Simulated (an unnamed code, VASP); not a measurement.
## BeTe in two plane-wave programs

Wanted: the spread between two codes on one cell, functional and k mesh. The cell is taken from a series of runs on this material, whose earlier steps may have relaxed, scaled, displaced or heated it; both programs get it as it stands.

Program: the unnamed code. Level of theory: plane waves, with VASP 6.6.1 beside it; r2SCAN. Results are calculated unless marked as measured.

## Step 1: The starting structure

The structure is tetragonal, space group I-4m2 (No. 119). Conventional cell: a = 3.917 Å, b = 3.917 Å, c = 5.595 Å, α = 90.00°, β = 90.00°, γ = 90.00°. Nearest to Te lie 4 Be at 2.41 Å. Nearest to Be lie 4 Te at 2.41 Å. Farther neighbours and most contacts between anions are not listed.

## Step 2: VASP: single point, r2SCAN, pair 1

With cell and atoms fixed, the geometry can't cause a difference; cores, projectors, grids and the points listed under the comparison can.

Lines of VASP's logs that name or quote its potential files are left out.

Input file INCAR:

```
SYSTEM = BeTe
PREC = Accurate
ENCUT = 580
EDIFF = 1E-06
NELM = 120
ISMEAR = 0
SIGMA = 0.01
LREAL = .FALSE.
ALGO = Normal
METAGGA = R2SCAN
LASPH = .TRUE.
NBANDS = 10
LORBIT = 11
LWAVE = .FALSE.
LCHARG = .FALSE.
ISIF = 2
GGA_COMPAT = .FALSE.
EFERMI = MIDGAP
LMIXTAU = .TRUE.
KPAR = 2
```

Input file POSCAR:

```
BeTe
1.0
    0.0000000000      2.7700000000      2.7977000000
    2.7700000000      0.0000000000      2.7977000000
    2.7700000000      2.7700000000      0.0000000000
Te Be
1 1
Direct
    0.7500000000      0.7500000000      0.7500000000
    0.0000000000      0.0000000000      0.0000000000
```

Input file KPOINTS:

```
Automatic mesh
0
Gamma
8 8 8
0 0 0
```

The projector-augmented-wave data sets are Te and Be (PBE family, release 64).

Started as:

```bash
$ mpirun -np 2 vasp_std
```

Numbers of over 12 decimals in the logs are rounded to 6 here.

The log of the run:

```text
[banner, memory and clock lines left out]
running    2 mpi-ranks, on    1 nodes
 distrk:  each k-point on    1 cores,    2 groups
 distr:  one band on    1 cores,    1 groups

 POSCAR found type information on POSCAR TeBe
 POSCAR found :  2 types and       2 ions
|                                                                             |
|               ----> ADVICE to this user running VASP <----                  |
|                                                                             |
|     You enforced a specific xc type in the INCAR file but a different       |
|     [... a line on the potential file left out ...]
|     I HOPE YOU KNOW WHAT YOU ARE DOING!                                     |
|                                                                             |

 LDA part: xc-table for (None), standard interpolation
 POSCAR, INCAR and KPOINTS ok, starting setup
 FFT: planning ... GRIDC
 FFT: planning ... GRID_SOFT
 FFT: planning ... GRID
 WAVECAR not read
 entering main loop
       N       E                     dE             d eps       ncg     rms          rms(c)
DAV:   1    -0.198115257701E+01   -0.19812E+01   -0.36601E+03  1180   0.723E+02
DAV:   2    -0.306718716149E+02   -0.28691E+02   -0.27234E+02  1570   0.104E+02
DAV:   3    -0.317649402465E+02   -0.10931E+01   -0.10917E+01  1552   0.229E+01
DAV:   4    -0.317724598749E+02   -0.75196E-02   -0.75190E-02  1528   0.215E+00
DAV:   5    -0.317725478878E+02   -0.88013E-04   -0.88012E-04  1488   0.208E-01    0.495E+00
DAV:   6    -0.306186741621E+02    0.11539E+01   -0.24760E-01  1276   0.331E+00    0.357E+00
DAV:   7    -0.308736240092E+02   -0.25495E+00   -0.29734E-01  1232   0.362E+00    0.251E-01
DAV:   8    -0.306064433624E+02    0.26718E+00   -0.17070E-01  1200   0.298E+00    0.754E-01
DAV:   9    -0.306138040239E+02   -0.73607E-02   -0.17414E-03  1642   0.332E-01    0.609E-01
DAV:  10    -0.306323250353E+02   -0.18521E-01   -0.10921E-03  1266   0.297E-01    0.517E-01
DAV:  11    -0.306561577529E+02   -0.23833E-01   -0.58373E-03  1196   0.711E-01    0.214E-01
DAV:  12    -0.306564895830E+02   -0.33183E-03   -0.16433E-04  1570   0.120E-01    0.214E-01
DAV:  13    -0.306568981464E+02   -0.40856E-03   -0.39548E-05  1282   0.609E-02    0.133E-01
DAV:  14    -0.306574292877E+02   -0.53114E-03   -0.25285E-04  1212   0.152E-01    0.429E-02
DAV:  15    -0.306574300539E+02   -0.76623E-06   -0.30668E-06  1728   0.137E-02
   1 F= -.30657430E+02 E0= -.30657430E+02  d E =0.000000E+00
```

From OUTCAR (step 2):

```text
ion  position               nearest neighbor table
   1  0.750  0.750  0.750-   2 2.41   2 2.41   2 2.41   2 2.41
   2  0.000  0.000  0.000-   1 2.41   1 2.41   1 2.41   1 2.41

  LATTYP: Found a body centered tetragonal cell.
 ALAT       =     3.9173715678
 C/A-ratio  =     1.4283556980

 Subroutine GETGRP returns: Found  8 space group operations
 (whereof  8 operations were pure point group operations)

The static configuration has the point symmetry D_2d.

 Found     59 irreducible k-points:

   k-points           NKPTS =     59   k-points in BZ     NKDIM =     59   number of bands    NBANDS=     10

   dimension x,y,z NGX =    32 NGY =   32 NGZ =   32
   dimension x,y,z NGXF=    64 NGYF=   64 NGZF=   64

   ENCUT  =  580.0 eV  42.63 Ry    6.53 a.u.   7.73  7.73  7.69*2*pi/ulx,y,z

   NELECT =       8.0000    total number of electrons

 k-points in reciprocal lattice and weights: Automatic mesh
   0.00000000  0.00000000  0.00000000       0.002
   0.12500000 -0.00000000  0.00000000       0.016
   0.25000000 -0.00000000  0.00000000       0.016
   0.37500000  0.00000000  0.00000000       0.016
   0.50000000 -0.00000000  0.00000000       0.008
   0.12500000  0.12500000  0.00000000       0.004
   0.25000000  0.12500000  0.00000000       0.016
   0.37500000  0.12500000  0.00000000       0.016
   0.50000000  0.12500000  0.00000000       0.016
[...]
-0.37500000  0.12500000  0.50000000       0.008
  -0.25000000  0.25000000  0.50000000       0.004

 average (electrostatic) potential at core
       1 -93.2920       2 -35.1437

 E-fermi :   6.5105

 k-point     1 :       0.0000    0.0000    0.0000
  band No.  band energies     occupation
      1      -7.6733      2.00000
      2       5.3572      2.00000
      3       5.4166      2.00000
      4       5.4166      2.00000
      5       9.3617      0.00000
      6       9.3617      0.00000
      7       9.3813      0.00000
      8      10.2218      0.00000
      9      14.5069      0.00000
    ...

 k-point     2 :       0.1250   -0.0000    0.0000
  band No.  band energies     occupation
      1      -7.5068      2.00000
      2       4.0125      2.00000
      3       5.1135      2.00000
      4       5.1637      2.00000
      5       9.4723      0.00000
      6       9.7416      0.00000
      7       9.7541      0.00000
      8      11.3898      0.00000
      9      14.9625      0.00000
    ...

 k-point     3 :       0.2500   -0.0000    0.0000
  band No.  band energies     occupation
      1      -7.0443      2.00000
      2       1.8345      2.00000
      3       4.6210      2.00000
      4       4.6921      2.00000
      5       9.2857      0.00000
      6      10.3081      0.00000
      7      10.3275      0.00000
      8      13.3332      0.00000
      9      14.9721      0.00000
    ...

  Total        1.0317347      1.0317347      0.8543018      0.0000000      0.0000000     -0.0000000
  in kB       38.5024123     38.5024123     31.8809465      0.0000000      0.0000000     -0.0000000
  external PRESSURE =      36.2952570 kB  Pullay stress =       0.0000000 kB

  energy-cutoff  :      580.00
  volume of cell :       42.93
      direct lattice vectors                 reciprocal lattice vectors
     0.000000000  2.770000000  2.797700000    -0.180505415  0.180505415  0.178718233
     2.770000000  0.000000000  2.797700000     0.180505415 -0.180505415  0.178718233
     2.770000000  2.770000000  0.000000000     0.180505415  0.180505415 -0.178718233

 POSITION                                       TOTAL-FORCE (eV/Angst)
 -----------------------------------------------------------------------------------
      4.15500      4.15500      4.19655         0.000000      0.000000      0.000000
      0.00000      0.00000      0.00000        -0.000000     -0.000000     -0.000000
 -----------------------------------------------------------------------------------
    total drift:                               -0.000000     -0.000000     -0.000000

  FREE ENERGIE OF THE ION-ELECTRON SYSTEM (eV)
  ---------------------------------------------------
  free  energy   TOTEN  =       -30.6574300539 eV

  energy  without entropy=      -30.6574300539  energy(sigma->0) =      -30.65743005

 total charge
# of ion       s       p       d       tot
------------------------------------------
    1        1.337   2.219   0.037   3.592
    2        0.376   0.586   0.000   0.963
--------------------------------------------------
tot          1.713   2.805   0.037   4.555

[... 3 further parts left out ...]
```

The run ends at a pressure of 3.63 GPa.

## Step 3: unnamed code: single point, r2SCAN, pair 1

The unnamed code runs on its default PAW (the set named soft_2) files.

The same cell, functional and mesh now go to the unnamed code, which takes its cutoff from its data sets.

Input file input.yaml:

```yaml
crystal:
  lattice:
    - [0.0, 2.77, 2.7977]
    - [2.77, 0.0, 2.7977]
    - [2.77, 2.77, 0.0]
  atoms:
    - { symbol: Te, position: [0.75, 0.75, 0.75] }
    - { symbol: Be, position: [0.0, 0.0, 0.0] }
kpoints:
  mp_grid: { grid: [8, 8, 8] }
scf:
  occupations: { method: fixed }
hamiltonian:
  xc: r2scan
  pseudopotentials: { kind: paw }
output:
  optics:
    e_range: [0, 14]
    de: 0.05
    sigma: 0.1
    nscf_kmesh: { grid: [8, 8, 8] }
    bands: { spectra_wanted_up_to: 14 }
```

Started as:

```bash
$ dft run input.yaml --threads 4 --pin off --max-ram 8192MiB --backend cpu --events-out ev --progress --plain --runs-dir out
```

The log of the run:

```text
Engine: dft, x86_64-unknown-linux-gnu
Pseudopotentials: kind: paw
Pseudopotential: Te, paw, valence charge 16, recommended cutoff 500 eV (meta_gga), Te.paw
Pseudopotential: Be, paw, valence charge 2, recommended cutoff 500 eV (meta_gga), Be.paw
Functional definition: r2SCAN
  parameter k0 = 0.174
  parameter k1 = 0.065
  parameter a1 = 4.9479
  exchange = r2scan_x(k0 = k0, k1 = k1, a1 = a1)
  correlation = r2scan_c
Crystal: 2 atoms, lattice volume = 42.933 Å³
Basis set: ecut = 500 eV, 1067 PW (Γ), exchange–correlation on 120×120×120 points (64 copies of the dense FFT grid, shifted against one another)
Bands: 13, of which v1, the nominal top of the filled ones, is band 9 counted from 1 (8 counted from 0)
Symmetry: 8 space group operations
Space group: I-4m2 (ITA 119), of the structure as read, at distance tolerance 3.5e-5 Å
k-points: 59 of 512 (time reversal used)
Non-local potential: Te, projectors of the file, l = 0: 2, l = 1: 2, l = 2: 2, l = 3: 2
Non-local potential: Be, projectors of the file, l = 0: 2, l = 1: 2, l = 2: 1
PAW form: soft (Blöchl's): semilocal exchange-correlation on the pseudo side does not see the compensation charge
PAW frozen core: Te, regenerated for the run's functional (the file was generated under x = pbe(κ = 0.804, μ = 0.219515), c = pbe(β = 0.066725))
PAW frozen core: Be, regenerated for the run's functional (the file was generated under x = pbe(κ = 0.804, μ = 0.219515), c = pbe(β = 0.066725))
PAW one-centre angular grid: Te, 590 points (default); XC on 160 Gauss nodes
PAW one-centre angular grid: Be, 302 points (default); XC on 255 of its mesh's 2635 points in the sphere
Initial density: superposition of atomic densities (neutral atoms: chi_scale 0, normalization atom), corrected by the library's trained network
Initial wavefunctions: pseudopotential atomic-orbital guess
Functional: x = r2scan, c = r2scan; τ floored in thin density (d = 2e-4 eV/Å³)
SCF iter   1: F=—  HF=-7089.029185 eV  |F-HF|=—  |Δ(HF+E_count)|=         —  Δρ=3.69e-3  dr2=9.02e-3  dr2_τ=1.91e-2  ethr=1.77e-3  ⟨swp⟩=4.7  Hψ=4120  notcnv=0  defer=97
preconditioner: auto → none  [insulator: Δε(μ)=2.144 eV  Ē_g=11.223 eV  n_scr=14 (ndim 8)  ℏωp=16.0 eV  f_vac=0.008  ε∞_Penn≈3.0]
SCF iter   2: F=—  HF=-7089.063971 eV  |F-HF|=—  |Δ(HF+E_count)|=   3.48e-2  Δρ=1.74e-3  dr2=9.62e-4  dr2_τ=3.03e-5  ethr=5.01e-5  ⟨swp⟩=3.0  Hψ=1705  notcnv=0  defer=116
SCF iter   3: F=—  HF=-7089.064523 eV  |F-HF|=—  |Δ(HF+E_count)|=   5.52e-4  Δρ=5.98e-4  dr2=9.86e-5  dr2_τ=2.93e-6  ethr=5.35e-6  ⟨swp⟩=2.1  Hψ=1374  notcnv=0  defer=117
SCF iter   4: F=—  HF=-7089.064580 eV  |F-HF|=—  |Δ(HF+E_count)|=   5.67e-5  Δρ=1.35e-4  dr2=4.03e-6  dr2_τ=1.07e-7  ethr=5.48e-7  ⟨swp⟩=2.0  Hψ=1003  notcnv=0  defer=117
SCF iter   5: F=—  HF=-7089.064583 eV  |F-HF|=—  |Δ(HF+E_count)|=   3.36e-6  Δρ=2.50e-5  dr2=1.36e-7  dr2_τ=3.46e-9  ethr=2.24e-8  ⟨swp⟩=2.0  Hψ=955  notcnv=0  defer=56
SCF iter   6: F=—  HF=-7089.064582 eV  |F-HF|=—  |Δ(HF+E_count)|=   5.50e-7  Δρ=3.09e-6  dr2=3.31e-9  dr2_τ=4.17e-11  ethr=7.53e-10  ⟨swp⟩=2.8  Hψ=1310  notcnv=0  defer=16
SCF iter   7: F=—  HF=-7089.064582 eV  |F-HF|=—  |Δ(HF+E_count)|=   5.30e-9  Δρ=3.55e-7  dr2=5.09e-11  dr2_τ=2.00e-12  ethr=1.84e-11  ⟨swp⟩=2.0  Hψ=1003  notcnv=0  defer=16
SCF iter   8: F=-7089.064582 eV  HF=-7089.064582 eV  |F-HF|=2.73e-12  |Δ(HF+E_count)|=  8.37e-11  Δρ=3.83e-8  dr2=9.35e-13  dr2_τ=8.17e-15  ethr=1.00e-12  ⟨swp⟩=5.0  Hψ=2879  notcnv=0
SCF 1 converged in 8 iterations: F = -7089.064582 eV  dr2 = 9.35e-13
  greatest PAW one-centre occupation: 0.997 electrons in one spin orbital (limit 2), on the Te atom at site 0 (counted from 0), in its partial waves of l = 2
NSCF: frozen V_eff on 59 k-points
NSCF: frozen V_eff on 1 k-points
[...]
output.optics: what the bands over the 24 summed would add to eps1, eps2 and the energy-loss function is held between a lower and an upper bound (7 Lanczos steps). eps1, eps2 and their loss function (loss_summed_bands) are given on every row as the summed bands alone make them. Along an axis, on a row where the two bounds hold the loss function to about 1 % of the greater of itself and 0.5 % of |1/eps|, its cell (loss_completed) is given, with the completed eps1 and eps2 that it is formed of (a cell that is left empty reads nan in the table and null in the record). The two bounds hold it so along every axis on all 281 rows up to 14.000 eV. [rest of the remark cut]
SCF converged after 8 iterations
Free energy (F): -7089.064582 eV
Harris-Foulkes:  -7089.064582 eV  (|F-HF|=2.73e-12)
Internal energy: -7089.064582 eV  (E = F + TS)
E sigma→0 (E₀):  -7089.064582 eV
Fermi energy:    7.816442 eV
--- Per-component energies (eV) ---
  E_band       = -272.624779
  E_kinetic    = 200.673377
  E_local      = -1336.047527  (includes V_loc(G=0)·N_el)
  E_nonlocal   = -305.342506
  E_hartree    = 844.291495
  E_xc         = -134.096233
  E_vxc        = -133.752905  (∫ρ·V_xc dr)
  E_paw        = -4748.246069  (= ΣΔE_a)
  E_vpaw       = -394.314334  (= ΣTr[D̂ρ^β])
  E_aug_tail   = -0.000033  (compensation charges beyond the density's cutoff)
  E_vtau       = 7.576124  (kinetic-family band-sum trace: ∫τ·v_τ [+ j·A + Jᵃ·Aᵃ] dr)
  E_ewald      = -1610.569914
  E_core_change = 0.272828  (= ΣΔE_core)
  E_smearing   = -0.000000  (= −TS)
  E_closure    = 0.000000  (closes the sum)
  Σ components = -7089.064582   (vs F -7089.064582, Δ=0.00e0)
--- Band table (eV; the first three rows and the last of 59) ---
  k-point 0: bands = [... 5 lower, -5.2750, 7.7575, 7.8164, 7.8164, 11.7756, 11.7756, 11.7954, 12.6062]
  k-point 1: bands = [... 5 lower, -5.1088, 6.4140, 7.5146, 7.5645, 11.8805, 12.1559, 12.1685, 13.7789]
  k-point 2: bands = [... 5 lower, -4.6469, 4.2383, 7.0234, 7.0942, 11.6888, 12.7251, 12.7443, 15.7301]
  k-point 58: bands = [... 5 lower, -3.1825, 2.1919, 4.9470, 4.9470, 10.0914, 10.7929, 18.6650, 18.6650]
```

Elapsed: 17 s, on 4 threads of Intel Xeon at 2.70GHz, shared host; peak memory 0.79 GiB.

## Step 4: Differences

Known differences besides the potentials themselves: VASP keeps PBE cores, the unnamed code makes them for the functional; fixed occupations in the unnamed code, narrow Gaussian smearing in VASP; the data sets hold 18 valence electrons in the unnamed code (on its default PAW (the set named soft_2) files) and 8 in VASP; the cutoff is 500 eV in the unnamed code and 580 eV in VASP. Total energies have different zeros and are not compared.

Both answers:

```csv
quantity,unnamed code,VASP,difference
gap on the k mesh (eV),2.198,2.188,+0.011
```

A gap on the mesh is an upper bound, since the band edges may lie between its points.

## Step 5: unnamed code: single point, r2SCAN, pair 2

With cell and atoms fixed, the geometry can't cause a difference; cores, projectors, grids and the points listed under the comparison can. The cell compared in this pair holds 43.36 Å³, against 42.93 Å³ for the pair before.

The cell is taken from a series of runs on this material, whose earlier steps may have relaxed, scaled, displaced or heated it; both programs get it as it stands.

Changes to input.yaml since step 3:

```diff
@@ -2,4 +2,4 @@
   lattice:
-    - [0.0, 2.77, 2.7977]
-    - [2.77, 0.0, 2.7977]
+    - [0.0, 2.77, 2.8254]
+    - [2.77, 0.0, 2.8254]
     - [2.77, 2.77, 0.0]
```

The log of the run:

```text
[...]
Crystal: 2 atoms, lattice volume = 43.358 Å³
Basis set: ecut = 500 eV, 1091 PW (Γ), exchange–correlation on 120×120×120 points (64 copies of the dense FFT grid, shifted against one another)
Bands: 13, of which v1, the nominal top of the filled ones, is band 9 counted from 1 (8 counted from 0)
Symmetry: 8 space group operations
[...]
k-points: 59 of 512 (time reversal used)
[...]
Fermi energy:    7.697070 eV
[...]
--- Band table (eV; the first three rows and the last of 59) ---
  k-point 0: bands = [... 5 lower, -5.3419, 7.5786, 7.6971, 7.6971, 11.6432, 11.6432, 11.6827, 12.3855]
  k-point 1: bands = [... 5 lower, -5.1779, 6.2882, 7.3563, 7.4552, 11.7240, 12.0190, 12.0475, 13.5703]
  k-point 2: bands = [... 5 lower, -4.7227, 4.1364, 6.8617, 7.0023, 11.5193, 12.5837, 12.6167, 15.5391]
  k-point 58: bands = [... 5 lower, -3.3163, 2.0734, 4.8976, 4.8976, 10.0286, 10.7269, 18.4496, 18.4496]
[key lines of the parts left out:]
SCF converged after 8 iterations
Free energy (F): -7089.071092 eV
```

Wall time 14 s (4 threads of Intel Xeon at 2.70GHz, shared host); peak memory 0.79 GiB.

## Step 6: VASP: single point, r2SCAN, pair 2

The same cell, functional and mesh now go to VASP, with its own data sets.

INCAR is that of step 2.

Input file POSCAR:

```
BeTe
1.0
    0.0000000000      2.7700000000      2.8254000000
    2.7700000000      0.0000000000      2.8254000000
    2.7700000000      2.7700000000      0.0000000000
Te Be
1 1
Direct
    0.7500000000      0.7500000000      0.7500000000
    0.0000000000      0.0000000000      0.0000000000
```

KPOINTS is that of step 2.

Started as:

```bash
$ mpirun -np 2 vasp_std
```

The log of the run:

```text
[banner, memory and clock lines left out]
running    2 mpi-ranks, on    1 nodes
[...]
[... a notice as in an earlier step ...]

 LDA part: xc-table for (None), standard interpolation
 POSCAR, INCAR and KPOINTS ok, starting setup
[...]
entering main loop
       N       E                     dE             d eps       ncg     rms          rms(c)
DAV:   1    -0.152781462626E+01   -0.15278E+01   -0.36739E+03  1180   0.724E+02
DAV:   2    -0.306130748175E+02   -0.29085E+02   -0.27900E+02  1558   0.104E+02
DAV:   3    -0.317669705564E+02   -0.11539E+01   -0.11518E+01  1532   0.233E+01
DAV:   4    -0.317764677923E+02   -0.94972E-02   -0.94964E-02  1494   0.242E+00
[...]
DAV:  13    -0.306642471363E+02   -0.60890E-03   -0.94231E-05  1262   0.909E-02    0.128E-01
DAV:  14    -0.306645748609E+02   -0.32772E-03   -0.13432E-04  1226   0.110E-01    0.521E-02
DAV:  15    -0.306645751517E+02   -0.29082E-06   -0.21056E-06  1698   0.106E-02
   1 F= -.30664575E+02 E0= -.30664575E+02  d E =0.000000E+00
```

From OUTCAR (step 6):

```text
  Total        0.9154938      0.9154938      0.5545352      0.0000000     -0.0000000      0.0000000
  in kB       33.8295724     33.8295724     20.4913323      0.0000000     -0.0000000      0.0000000
  external PRESSURE =      29.3834923 kB  Pullay stress =       0.0000000 kB

 POSITION                                       TOTAL-FORCE (eV/Angst)
 -----------------------------------------------------------------------------------
      4.15500      4.15500      4.23810         0.000000      0.000000      0.000000
      0.00000      0.00000      0.00000        -0.000000     -0.000000     -0.000000
 -----------------------------------------------------------------------------------
    total drift:                               -0.000000     -0.000000     -0.000000

  FREE ENERGIE OF THE ION-ELECTRON SYSTEM (eV)
  ---------------------------------------------------
  free  energy   TOTEN  =       -30.6645751517 eV

  energy  without entropy=      -30.6645751517  energy(sigma->0) =      -30.66457515

[... 1 part as in an earlier step ...]

[... 2 further parts left out ...]
[key lines of the parts left out:]
E-fermi :   6.4062
```

The run ends at a pressure of 2.94 GPa.

(Continued in part 2 of 2.)

[Lines on the potential files, build, host, timing and source positions are cut from VASP's logs without a mark.]

[Logs are printed without paths, hosts, clocks, repeated set-up lines and the standing remarks that a program may print on its own settings, such as how far it seeks lower states.]

[Hosts, paths, dates, database ids (printed as entryN), source tags and the programs' standing remarks are cut or masked in the printed files.]

[VASP runs that did not converge can be left out without a line of their own.]
